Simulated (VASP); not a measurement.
Ba2YReO5 (a cell with a defect): single point with PBE

Crystal: Ba2YReO5 (a cell with a defect).

```
CELL_PARAMETERS angstrom
0.00000 4.13285 4.13285
4.13285 0.00000 4.13285
4.13285 4.13285 0.00000
ATOMIC_POSITIONS crystal
Ba 0.24461 0.26038 0.26058
Ba 0.76972 0.73648 0.73675
Y 0.50929 0.49661 0.50092
O 0.73153 0.24461 0.23563
O 0.21456 0.76197 0.75287
O 0.74876 0.22594 0.77201
O 0.30151 0.08728 0.90940
O 0.73942 0.77354 0.22449
Re 0.00669 0.99829 0.99926
```

```json
{
  "Program": "VASP 6.6.1",
  "Task": "single point",
  "Functional": "PBE",
  "Potentials or basis": "VASP PAW PBE potentials, release 64 (Ba_sv, Y_sv, O, Re)",
  "Cutoff": "520 eV",
  "k mesh": "3 × 3 × 3",
  "Occupations": "methfessel-paxton, width 0.15 eV",
  "Spin": "no spin polarisation",
  "Dipole correction": "no",
  "Further INCAR settings": "ALGO = Normal; EDIFF = 1e-06; NBANDS = 44"
}
```

The pressure is 9.4 GPa. The largest force is 1.015 eV/Å and the band gap on the k mesh is 0.19 eV, direct.

Forces in eV/Å, atoms in the order of the input:
```
Ba   0.079  0.121 -0.057
Ba  -0.059  0.082 -0.092
Y   -0.005  0.073 -0.096
O    0.237  0.117  0.018
O   -0.231  0.104 -0.003
O   -0.007 -0.102 -0.025
O    0.007 -0.539  0.860
O   -0.013  0.085 -0.249
Re  -0.008  0.059 -0.355
```

Stress tensor (GPa, compression positive):
```
13.62  0.01  0.00
 0.01  7.07  6.52
 0.00  6.52  7.50
```

Levels at points of the mesh, in eV from the valence-band top:
```csv
k point,band 32,band 33,band 34,band 35,band 36,band 37
"(0.00, 0.00, 0.00)",-2.87,-1.24,-0.52,0.25,0.58,1.27
```

It took 72 s on 1 thread of Intel(R) Xeon(R) 6975P-C (Granite Rapids), on a shared host, peak memory 0.39 GiB.

Caveat: the k mesh is coarse (spacing up to 0.44 Å⁻¹), so the values aren't converged; spin-orbit coupling is left out, which moves the levels of the heavy elements. A hybrid or GW would open this gap; PBE tends to underestimate it.
